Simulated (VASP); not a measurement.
# LuPd (Pm-3m) in VASP: a series of runs

The runs below take LuPd through relaxation of cell and atoms, with LDA.

All numbers are computed with VASP 6.6.1; they aren't measurements. Logs are shortened: lines on timing, memory, paths and dates and some standing lists are left out, and cuts for length are marked.

### Step 1. The cell of the first run

Symmetry: Pm-3m, No. 221, cubic system. Conventional cell: a = 3.415 Å, b = 3.415 Å, c = 3.415 Å, α = 90.00°, β = 90.00°, γ = 90.00°. Lu (site symmetry m-3m) has 8 Pd at 2.96 Å and 6 Lu at 3.42 Å within 3.9 Å. Within 3.9 Å of Pd (site symmetry m-3m) lie 8 Lu at 2.96 Å and 6 Pd at 3.42 Å.

### Step 2. Relaxation of cell and atoms, LDA, target pressure 4 GPa, at which the enthalpy is minimised

File INCAR:

```
PREC = Accurate ; ENCUT = 600
EDIFF = 1E-6 ; ISMEAR = -1
SIGMA = 0.1 ; LREAL = F
LASPH = T ; NELM = 60
ALGO = Normal ; ISIF = 3
LWAVE = F ; LCHARG = F
GGA = CA ; IBRION = 2
NSW = 100 ; EDIFFG = -0.02
PSTRESS = 40.0
```

File KPOINTS:

```
Automatic mesh
0
Gamma
  6 6 6
```

File POSCAR:

```
LuPd
1.0
    3.4150000000      0.0000000000      0.0000000000
    0.0000000000      3.4150000000      0.0000000000
    0.0000000000      0.0000000000      3.4150000000
Lu Pd
1 1
Direct
    0.0000000000      0.0000000000      0.0000000000
    0.5000000000      0.5000000000      0.5000000000
```

Potentials or basis: VASP PAW PBE potentials, release 64 (Lu, Pd).

Run with:

```bash
$ cat potpaw_PBE.64/Lu/POTCAR potpaw_PBE.64/Pd/POTCAR > POTCAR
$ mpirun -np 1 vasp_std > vasp.out
```

OUTCAR:

```text
PREC = Accurate
   ENCUT = 600
   EDIFF = 1E-6
   ISMEAR = -1
   LREAL = F
   LASPH = T
   NELM = 60
   ISIF = 3
   GGA = CA
   IBRION = 2
   NSW = 100
   EDIFFG = -0.02
   PSTRESS = 40.0

 ion  position               nearest neighbor table
   1  0.000  0.000  0.000-   2 2.96   2 2.96   2 2.96   2 2.96   2 2.96   2 2.96   2 2.96   2 2.96

   2  0.500  0.500  0.500-   1 2.96   1 2.96   1 2.96   1 2.96   1 2.96   1 2.96   1 2.96   1 2.96

  LATTYP: Found a simple cubic cell.
 ALAT       =     3.4150000000

  Lattice vectors:

 A1 = (   3.4150000000,   0.0000000000,   0.0000000000)
 A2 = (   0.0000000000,   3.4150000000,   0.0000000000)
 A3 = (   0.0000000000,   0.0000000000,   3.4150000000)

Analysis of symmetry for initial positions (statically):
=====================================================================
 Subroutine PRICEL returns:
 Original cell was already a primitive cell.

 Routine SETGRP: Setting up the symmetry group for a
 simple cubic supercell.

 Subroutine GETGRP returns: Found 48 space group operations
 (whereof 48 operations were pure point group operations)
 out of a pool of 48 trial point group operations.

The static configuration has the point symmetry O_h .

Analysis of symmetry for dynamics (positions and initial velocities):
=====================================================================
 Subroutine PRICEL returns:
 Original cell was already a primitive cell.

 Routine SETGRP: Setting up the symmetry group for a
 simple cubic supercell.

 Subroutine GETGRP returns: Found 48 space group operations
 (whereof 48 operations were pure point group operations)
 out of a pool of 48 trial point group operations.

The dynamic configuration has the point symmetry O_h .

 Subroutine INISYM returns: Found 48 space group operations
 (whereof 48 operations are pure point group operations),
 and found     1 'primitive' translations

----------------------------------------------------------------------------------------

                                     Primitive cell

  volume of cell :      39.8265

  direct lattice vectors                    reciprocal lattice vectors
     3.415000000  0.000000000  0.000000000     0.292825769  0.000000000  0.000000000
     0.000000000  3.415000000  0.000000000     0.000000000  0.292825769  0.000000000
     0.000000000  0.000000000  3.415000000     0.000000000  0.000000000  0.292825769

  length of vectors
     3.415000000  3.415000000  3.415000000     0.292825769  0.292825769  0.292825769

  position of ions in fractional coordinates (direct lattice)
     0.000000000  0.000000000  0.000000000
     0.500000000  0.500000000  0.500000000

  ion indices of the primitive-cell ions
   primitive index   ion index
                 1           1
                 2           2

----------------------------------------------------------------------------------------

 KPOINTS: Automatic mesh

Automatic generation of k-mesh.
 Grid dimensions read from file:
 generate k-points for:    6    6    6

 Generating k-lattice:

  Cartesian coordinates                     Fractional coordinates (reciprocal lattice)
     0.048804295  0.000000000  0.000000000     0.166666667  0.000000000  0.000000000
     0.000000000  0.048804295  0.000000000     0.000000000  0.166666667  0.000000000
     0.000000000  0.000000000  0.048804295     0.000000000  0.000000000  0.166666667

  Length of vectors
     0.048804295  0.048804295  0.048804295

  Shift w.r.t. Gamma in fractional coordinates (k-lattice)
     0.000000000  0.000000000  0.000000000

 Subroutine IBZKPT returns following result:
 ===========================================

 Found     20 irreducible k-points:

 Following reciprocal coordinates:
            Coordinates               Weight
  0.000000  0.000000  0.000000      1.000000
  0.166667  0.000000  0.000000      6.000000
  0.333333  0.000000  0.000000      6.000000
  0.500000  0.000000  0.000000      3.000000
  0.166667  0.166667  0.000000     12.000000
  0.333333  0.166667  0.000000     24.000000
[... 12 lines left out ...]
  0.500000  0.500000  0.333333      6.000000
  0.500000  0.500000  0.500000      1.000000
   k-points           NKPTS =     20   k-points in BZ     NKDIM =     20   number of bands    NBANDS=     21
   number of dos      NEDOS =    301   number of ions     NIONS =      2
   total plane-waves  NPLWV =  21952
   dimension x,y,z NGX =    28 NGY =   28 NGZ =   28
   dimension x,y,z NGXF=    56 NGYF=   56 NGZF=   56
   ions per type =               1   1
   NGX,Y,Z   is equivalent  to a cutoff of  13.63, 13.63, 13.63 a.u.
   NGXF,Y,Z  is equivalent  to a cutoff of  27.26, 27.26, 27.26 a.u.
 SYSTEM =  unknown system
   PREC   = accura    normal or accurate (medium, high low for compatibility)
   ISTART =      0    job   : 0-new  1-cont  2-samecut
   ICHARG =      2    charge: 1-file 2-atom 10-const
   ISPIN  =      1    spin polarized calculation?
   LNONCOLLINEAR =      F non collinear calculations
   LSORBIT =      F    spin-orbit coupling
   LASPH  =      T    aspherical Exc in radial PAW
   ENCUT  =  600.0 eV  44.10 Ry    6.64 a.u.   6.82  6.82  6.82*2*pi/ulx,y,z
   NELM   =     60;   NELMIN=  2; NELMDL= -5     # of ELM steps
   EDIFF  = 0.1E-05   stopping-criterion for ELM
   LREAL  =      F    real-space projection
   EDIFFG = -.2E-01   stopping-criterion for IOM
   NSW    =    100    number of steps for IOM
   IBRION =      2    ionic relax: 0-MD 1-quasi-New 2-CG
   NFREE  =      1    steps in history (QN), initial steepest desc. (CG)
   ISIF   =      3    stress and relaxation
   ISYM   =      2    0-nonsym 1-usesym 2-fastsym
   POTIM  = 0.5000    time-step for ionic-motion
   TEBEG  =    0.0;   TEEND  =   0.0 temperature during run
   PSTRESS=   40.0 pullay stress
   NELECT =      35.0000    total number of electrons
   NUPDOWN=      -1.0000    fix difference up-down
   EMIN   =  10.00;   EMAX   =-10.00  energy-range for DOS
   EFERMI =   0.00;   METHOD = LEGACY
   ISMEAR =    -1;   SIGMA  =   0.10  broadening in eV -4-tet -1-fermi 0-gaus
   EFERMI_NEDOS =   21; number of points for ismear=-14 and -15
   IALGO  =     38    algorithm
   IMIX   =      4    mixing-type and parameters
     AMIX     =   0.40;   BMIX     =  1.00
     AMIX_MAG =   1.60;   BMIX_MAG =  1.00
  volume/ion in A,a.u.               =      19.91       134.38
  Fermi-wavevector in a.u.,A,eV,Ry     =   1.568099  2.963277 33.455834  2.458934
  Thomas-Fermi vector in A             =   2.670181
   LORBIT       =      0    0 simple, 1 ext, 2 COOP (PROOUT), +10 PAW based schemes
   GGA     = CA    functional components
   LHFCALC =     F    Hartree Fock is set to
   AEXX    =    0.0000 exact exchange contribution
   IVDW    =     0    specifies the selected vdW correction
   LEPSILON=     F    determine dielectric tensor
   LRPA    =     F    only Hartree local field effects (RPA)
 conjugate gradient relaxation of ions
 non-spin polarized calculation
  energy-cutoff  :      600.00
  volume of cell :       39.83
 maximum number of plane-waves:      1357
 NGX is ok and might be reduce to    28
   NGX = 13   NGY = 13   NGZ = 13

--------------------------------------- Ionic step        1  -------------------------------------------

 number of electron      35.0000009 magnetization

 Free energy of the ion-electron system (eV)
  ---------------------------------------------------
  ext. energy  EPLUGINS =         0.00000000
  ---------------------------------------------------
  free energy    TOTEN  =       -13.55641211 eV

  energy without entropy =      -13.51732791  energy(sigma->0) =      -13.53687001

------------------------ aborting loop because EDIFF is reached ----------------------------------------

  FORCE on cell =-STRESS in cart. coord.  units (eV):
  Direction    XX          YY          ZZ          XY          YZ          ZX
  --------------------------------------------------------------------------------------
  -------------------------------------------------------------------------------------
  Total       -1.5143391     -1.5143391     -1.5143391      0.0000000     -0.0000000      0.0000000
  in kB      -60.9202376    -60.9202376    -60.9202376      0.0000000     -0.0000000      0.0000000
  external PRESSURE =    -100.9202376 kB  Pullay stress =      40.0000000 kB

 VOLUME and BASIS-vectors are now :
 -----------------------------------------------------------------------------
  energy-cutoff  :      600.00
  volume of cell :       39.83
      direct lattice vectors                 reciprocal lattice vectors
     3.415000000  0.000000000  0.000000000     0.292825769  0.000000000  0.000000000
     0.000000000  3.415000000  0.000000000     0.000000000  0.292825769  0.000000000
     0.000000000  0.000000000  3.415000000     0.000000000  0.000000000  0.292825769
[... 84 lines left out ...]
  FREE ENERGIE OF THE ION-ELECTRON SYSTEM (eV)
  ---------------------------------------------------
  free  energy   TOTEN  =       -13.5864316024 eV

  energy  without entropy=      -13.5542178680  energy(sigma->0) =      -13.57032474

  enthalpy is  TOTEN    =       -12.6719532397 eV   P V=        0.9144783627

--------------------------------------- Ionic step        4  -------------------------------------------

 number of electron      34.9999984 magnetization

 Free energy of the ion-electron system (eV)
  ---------------------------------------------------
  ext. energy  EPLUGINS =         0.00000000
  ---------------------------------------------------
  free energy    TOTEN  =       -13.58493969 eV

  energy without entropy =      -13.55289611  energy(sigma->0) =      -13.56891790

 E-fermi :   6.5209     XC(G=0): -12.9194

 val. band max:        6.4785385491   @ k =   0.5000   0.0000   0.0000
 cond. band min:       6.5972800011   @ k =   0.5000   0.5000   0.1667
 fundamental gap:      0.1187414520
 Fermi energy:         6.5208992793

 k-point     1 :       0.0000    0.0000    0.0000
  band No.  band energies     occupation
      1     -49.4845      2.00000
      2     -20.2220      2.00000
      3     -20.2220      2.00000
      4     -20.2220      2.00000
      5      -1.1918      2.00000
      6       1.2201      2.00000
[... 13 lines left out ...]
     20      12.5283      0.00000
     21      12.5283      0.00000
[... 476 lines left out ...]
 POSITION                                       TOTAL-FORCE (eV/Angst)
 -----------------------------------------------------------------------------------
      0.00000      0.00000      0.00000         0.000000      0.000000      0.000000
      1.65958      1.65958      1.65958        -0.000000     -0.000000      0.000000
 -----------------------------------------------------------------------------------
    total drift:                               -0.000000      0.000000      0.000000

  FREE ENERGIE OF THE ION-ELECTRON SYSTEM (eV)
  ---------------------------------------------------
  free  energy   TOTEN  =       -13.5849396880 eV

  energy  without entropy=      -13.5528961145  energy(sigma->0) =      -13.56891790

  enthalpy is  TOTEN    =       -12.6720127382 eV   P V=        0.9129269498

 reached required accuracy - stopping structural energy minimisation
```

It took 2.2 min on 1 thread of Intel Xeon 8259CL, shared host; peak memory 0.17 GiB.

Results:

* Free energy: -13.5849 eV
* Relaxed volume: 18.28 Å³/atom
* Relaxed cell: a = 3.319 Å, b = 3.319 Å, c = 3.319 Å, α = 90.00°, β = 90.00°, γ = 90.00°
* Space group after relaxing (to 0.1 Å): Pm-3m (No. 221)
* Energy change on relaxing (the run minimises the enthalpy): -14.3 meV/atom
* Ionic steps: 4
* Pressure after relaxing: 3.9 GPa
* Band gap on the k mesh: zero (an odd number of electrons rules out a gap without spin polarisation)

The path:
```tsv
step	energy change (eV)	largest force (eV/Å)	pressure (GPa)	volume (Å³)
1	0.0000	0.0000	-6.09	39.83
2	0.2402	0.0000	22.03	33.03
3	-0.0300	0.0000	3.79	36.63
4	-0.0285	0.0000	3.89	36.57
```

Final structure:
```yaml
crystal:
  lattice:
    - [3.31917, 0.00000, 0.00000]
    - [0.00000, 3.31917, 0.00000]
    - [0.00000, 0.00000, 3.31917]
  atoms:
    - { symbol: Lu, position: [0.00000, 0.00000, 0.00000] }
    - { symbol: Pd, position: [0.50000, 0.50000, 0.50000] }
```

Caveat: the cell is relaxed towards a set pressure, so the run minimises the enthalpy, not the energy; the PAW data sets were made with another functional, which shifts forces and pressure a little; spin-orbit coupling is left out, which moves the levels of the heavy elements. LDA usually gives volumes a few per cent too small.

(Part 1 of 2 ends here.)
